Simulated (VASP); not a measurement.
# LiF (Fm-3m) in VASP: single point with PBEsol

Aim: the single point of LiF with PBEsol.

Everything below comes from runs of VASP 6.6.1. Logs are shortened: lines on timing, memory, paths and dates and some standing lists are left out, and cuts for length are marked.

## Step 1: The crystal as given

The structure is cubic, space group Fm-3m (No. 225). Conventional cell: a = 3.886 Å, b = 3.886 Å, c = 3.886 Å, α = 90.00°, β = 90.00°, γ = 90.00°. Around Li (site symmetry m-3m) lie 6 F at 1.94 Å. F (site symmetry m-3m) has 6 Li at 1.94 Å as nearest neighbours.

The cell is a database's computed one.

## Step 2: Single point, PBEsol

Input file INCAR:

```
  ALGO = Normal
  EDIFF = 1E-6
  ENCUT = 520
  GGA = PS
  ISIF = 2
  ISMEAR = -1
  LASPH = T
  LCHARG = F
  LREAL = F
  LWAVE = F
  NBANDS = 12
  NELM = 60
  PREC = Accurate
  SIGMA = 0.01
```

Input file KPOINTS:

```
k-points
0
Gamma
  12 12 12
```

Input file POSCAR:

```
LiF
1.0
    0.0000000000      1.9431950356      1.9431950356
    1.9431950356      0.0000000000      1.9431950356
    1.9431950356      1.9431950356      0.0000000000
Li F
1 1
Direct
    0.0000000000      0.0000000000      0.0000000000
    0.5000000000      0.5000000000      0.5000000000
```

Potentials or basis: VASP PAW PBE potentials, release 64 (Li_sv, F).

Command:

```sh
$ cat potpaw_PBE.64/Li_sv/POTCAR potpaw_PBE.64/F/POTCAR > POTCAR
$ mpirun -np 1 vasp_std > vasp.out
```

OUTCAR:

```text
EDIFF = 1E-6
   ENCUT = 520
   GGA = PS
   ISIF = 2
   ISMEAR = -1
   LASPH = T
   LREAL = F
   NELM = 60
   PREC = Accurate

 ion  position               nearest neighbor table
   1  0.000  0.000  0.000-   2 1.94   2 1.94   2 1.94   2 1.94   2 1.94   2 1.94
   2  0.500  0.500  0.500-   1 1.94   1 1.94   1 1.94   1 1.94   1 1.94   1 1.94

  LATTYP: Found a face centered cubic cell.
 ALAT       =     3.8863900712

  Lattice vectors:

 A1 = (   0.0000000000,   1.9431950356,   1.9431950356)
 A2 = (   1.9431950356,   0.0000000000,   1.9431950356)
 A3 = (   1.9431950356,   1.9431950356,   0.0000000000)

Analysis of symmetry for initial positions (statically):
=====================================================================
 Subroutine PRICEL returns:
 Original cell was already a primitive cell.

 Routine SETGRP: Setting up the symmetry group for a
 face centered cubic supercell.

 Subroutine GETGRP returns: Found 48 space group operations
 (whereof 48 operations were pure point group operations)
 out of a pool of 48 trial point group operations.

The static configuration has the point symmetry O_h .

Analysis of symmetry for dynamics (positions and initial velocities):
=====================================================================
 Subroutine PRICEL returns:
 Original cell was already a primitive cell.

 Routine SETGRP: Setting up the symmetry group for a
 face centered cubic supercell.

 Subroutine GETGRP returns: Found 48 space group operations
 (whereof 48 operations were pure point group operations)
 out of a pool of 48 trial point group operations.

The dynamic configuration has the point symmetry O_h .

 Subroutine INISYM returns: Found 48 space group operations
 (whereof 48 operations are pure point group operations),
 and found     1 'primitive' translations

----------------------------------------------------------------------------------------

                                     Primitive cell

  volume of cell :      14.6750

  direct lattice vectors                    reciprocal lattice vectors
     0.000000000  1.943195036  1.943195036    -0.257308191  0.257308191  0.257308191
     1.943195036  0.000000000  1.943195036     0.257308191 -0.257308191  0.257308191
     1.943195036  1.943195036  0.000000000     0.257308191  0.257308191 -0.257308191

  length of vectors
     2.748092774  2.748092774  2.748092774     0.445670861  0.445670861  0.445670861

  position of ions in fractional coordinates (direct lattice)
     0.000000000  0.000000000  0.000000000
     0.500000000  0.500000000  0.500000000

  ion indices of the primitive-cell ions
   primitive index   ion index
                 1           1
                 2           2

----------------------------------------------------------------------------------------

 KPOINTS: k-points

Automatic generation of k-mesh.
 Grid dimensions read from file:
 generate k-points for:   12   12   12

 Generating k-lattice:

  Cartesian coordinates                     Fractional coordinates (reciprocal lattice)
    -0.021442349  0.021442349  0.021442349     0.083333333  0.000000000  0.000000000
     0.021442349 -0.021442349  0.021442349     0.000000000  0.083333333  0.000000000
     0.021442349  0.021442349 -0.021442349     0.000000000  0.000000000  0.083333333

  Length of vectors
     0.037139238  0.037139238  0.037139238

  Shift w.r.t. Gamma in fractional coordinates (k-lattice)
     0.000000000  0.000000000  0.000000000

 Subroutine IBZKPT returns following result:
 ===========================================

 Found     72 irreducible k-points:

 Following reciprocal coordinates:
            Coordinates               Weight
  0.000000  0.000000  0.000000      1.000000
  0.083333  0.000000  0.000000      8.000000
  0.166667  0.000000  0.000000      8.000000
  0.250000  0.000000  0.000000      8.000000
  0.333333  0.000000  0.000000      8.000000
  0.416667  0.000000  0.000000      8.000000
[... 16 lines left out ...]
  0.500000  0.166667  0.000000     24.000000
 -0.416667  0.166667  0.000000     24.000000
 [... further k-points ...]
   k-points           NKPTS =     72   k-points in BZ     NKDIM =     72   number of bands    NBANDS=     12
   number of dos      NEDOS =    301   number of ions     NIONS =      2
   total plane-waves  NPLWV =   8000
   dimension x,y,z NGX =    20 NGY =   20 NGZ =   20
   dimension x,y,z NGXF=    40 NGYF=   40 NGZF=   40
   ions per type =               1   1
   NGX,Y,Z   is equivalent  to a cutoff of  12.10, 12.10, 12.10 a.u.
   NGXF,Y,Z  is equivalent  to a cutoff of  24.20, 24.20, 24.20 a.u.
 SYSTEM =  unknown system
   PREC   = accura    normal or accurate (medium, high low for compatibility)
   ISTART =      0    job   : 0-new  1-cont  2-samecut
   ICHARG =      2    charge: 1-file 2-atom 10-const
   ISPIN  =      1    spin polarized calculation?
   LNONCOLLINEAR =      F non collinear calculations
   LSORBIT =      F    spin-orbit coupling
   LASPH  =      T    aspherical Exc in radial PAW
   ENCUT  =  520.0 eV  38.22 Ry    6.18 a.u.   5.11  5.11  5.11*2*pi/ulx,y,z
   NELM   =     60;   NELMIN=  2; NELMDL= -5     # of ELM steps
   EDIFF  = 0.1E-05   stopping-criterion for ELM
   LREAL  =      F    real-space projection
   EDIFFG = 0.1E-04   stopping-criterion for IOM
   NSW    =      0    number of steps for IOM
   IBRION =     -1    ionic relax: 0-MD 1-quasi-New 2-CG
   NFREE  =      0    steps in history (QN), initial steepest desc. (CG)
   ISIF   =      2    stress and relaxation
   ISYM   =      2    0-nonsym 1-usesym 2-fastsym
   POTIM  = 0.5000    time-step for ionic-motion
   TEBEG  =    0.0;   TEEND  =   0.0 temperature during run
   PSTRESS=    0.0 pullay stress
   NELECT =      10.0000    total number of electrons
   NUPDOWN=      -1.0000    fix difference up-down
   EMIN   =  10.00;   EMAX   =-10.00  energy-range for DOS
   EFERMI =   0.00;   METHOD = LEGACY
   ISMEAR =    -1;   SIGMA  =   0.01  broadening in eV -4-tet -1-fermi 0-gaus
   EFERMI_NEDOS =   21; number of points for ismear=-14 and -15
   IALGO  =     38    algorithm
   IMIX   =      4    mixing-type and parameters
     AMIX     =   0.40;   BMIX     =  1.00
     AMIX_MAG =   1.60;   BMIX_MAG =  1.00
  volume/ion in A,a.u.               =       7.34        49.52
  Fermi-wavevector in a.u.,A,eV,Ry     =   1.440617  2.722371 28.237211  2.075376
  Thomas-Fermi vector in A             =   2.559341
   LORBIT       =      0    0 simple, 1 ext, 2 COOP (PROOUT), +10 PAW based schemes
   GGA     = PS    functional components
   LHFCALC =     F    Hartree Fock is set to
   AEXX    =    0.0000 exact exchange contribution
   IVDW    =     0    specifies the selected vdW correction
   LEPSILON=     F    determine dielectric tensor
   LRPA    =     F    only Hartree local field effects (RPA)
 non-spin polarized calculation
  energy-cutoff  :      520.00
  volume of cell :       14.68
 maximum number of plane-waves:       411
   NGX = 11   NGY = 11   NGZ = 11

 number of electron      10.0000000 magnetization

 number of electron       9.9999975 magnetization

 Free energy of the ion-electron system (eV)
  ---------------------------------------------------
  ext. energy  EPLUGINS =         0.00000000
  ---------------------------------------------------
  free energy    TOTEN  =        -9.81557144 eV

  energy without entropy =       -9.81557144  energy(sigma->0) =       -9.81557144

 E-fermi :   0.0286     XC(G=0): -10.7517

 val. band max:       -0.4135964578   @ k =   0.0000   0.0000   0.0000
 cond. band min:       9.5138933756   @ k =   0.0000   0.0000   0.0000
 fundamental gap:      9.9274898333
 Fermi energy:         0.0286181942

 k-point     1 :       0.0000    0.0000    0.0000
  band No.  band energies     occupation
      1     -40.4252      2.00000
      2     -20.5925      2.00000
      3      -0.4136      2.00000
      4      -0.4136      2.00000
      5      -0.4136      2.00000
      6       9.5139      0.00000
      7      24.7554      0.00000
      8      24.7554      0.00000
      9      24.7554      0.00000
     10      24.8001      0.00000
     11      24.8001      0.00000
     12      24.8002      0.00000

 k-point     2 :       0.0833    0.0000    0.0000
  band No.  band energies     occupation
      1     -40.4181      2.00000
      2     -20.5597      2.00000
      3      -0.6450      2.00000
      4      -0.4330      2.00000
      5      -0.4330      2.00000
      6       9.7210      0.00000
      7      22.1865      0.00000
      8      23.5783      0.00000
      9      23.5783      0.00000
     10      25.7725      0.00000
     11      25.7725      0.00000
     12      26.0081      0.00000

 k-point     3 :       0.1667    0.0000    0.0000
  band No.  band energies     occupation
      1     -40.3995      2.00000
      2     -20.4706      2.00000
      3      -1.2384      2.00000
      4      -0.4850      2.00000
      5      -0.4850      2.00000
      6      10.2003      0.00000
      7      19.8495      0.00000
      8      22.2206      0.00000
      9      22.2207      0.00000
     10      26.8291      0.00000
     11      26.8702      0.00000
     12      26.8702      0.00000
[... 286 lines left out ...]
 k-point    23 :       0.5000    0.1667    0.0000
  band No.  band energies     occupation
      1     -40.3176      2.00000
      2     -19.9833      2.00000
      3      -3.1685      2.00000
      4      -1.3881      2.00000
      5      -0.9293      2.00000
      6      11.9681      0.00000
      7      16.5342      0.00000
      8      19.5904      0.00000
      9      19.6361      0.00000
     10      27.3688      0.00000
     11      33.1409      0.00000
     12      33.5315      0.00000

 k-point    24 :      -0.4167    0.1667    0.0000
  band No.  band energies     occupation
      1     -40.3158      2.00000
      2     -19.9764      2.00000
      3      -3.1710      2.00000
      4      -1.5180      2.00000
      5      -0.8320      2.00000
      6      11.9121      0.00000
      7      16.4142      0.00000
      8      19.4787      0.00000
      9      19.7405      0.00000
     10      29.0951      0.00000
     11      31.8469      0.00000
     12      32.2602      0.00000

 [... further k-points ...]
[... 5 lines left out ...]
  --------------------------------------------------------------------------------------
  -------------------------------------------------------------------------------------
  Total        0.7324423      0.7324423      0.7324423      0.0000000     -0.0000000      0.0000000
  in kB       79.9658956     79.9658956     79.9658956      0.0000000     -0.0000000      0.0000000
  external PRESSURE =      79.9658956 kB  Pullay stress =       0.0000000 kB

 VOLUME and BASIS-vectors are now :
 -----------------------------------------------------------------------------
  energy-cutoff  :      520.00
  volume of cell :       14.68
      direct lattice vectors                 reciprocal lattice vectors
     0.000000000  1.943195036  1.943195036    -0.257308191  0.257308191  0.257308191
     1.943195036  0.000000000  1.943195036     0.257308191 -0.257308191  0.257308191
     1.943195036  1.943195036  0.000000000     0.257308191  0.257308191 -0.257308191

 POSITION                                       TOTAL-FORCE (eV/Angst)
 -----------------------------------------------------------------------------------
      0.00000      0.00000      0.00000         0.000000     -0.000000     -0.000000
      1.94320      1.94320      1.94320        -0.000000      0.000000      0.000000
 -----------------------------------------------------------------------------------
    total drift:                                0.000000      0.000000      0.000000

  FREE ENERGIE OF THE ION-ELECTRON SYSTEM (eV)
  ---------------------------------------------------
  free  energy   TOTEN  =        -9.8155714426 eV

  energy  without entropy=       -9.8155714426  energy(sigma->0) =       -9.81557144
```

Wall time 5.5 s (1 thread of Intel Xeon Platinum 8559C (Emerald Rapids), shared host); peak memory 0.12 GiB.

Results:

- Free energy: -9.8156 eV
- Band gap on the k mesh: 9.93 eV, direct

Caveat: the cutoff is under 1.25 times the usual one of these potentials, so pressure, stress and relaxed cells hold a basis-set (Pulay) error; the PAW data sets were made with another functional, which shifts forces and pressure a little. A k mesh can miss the band edges.
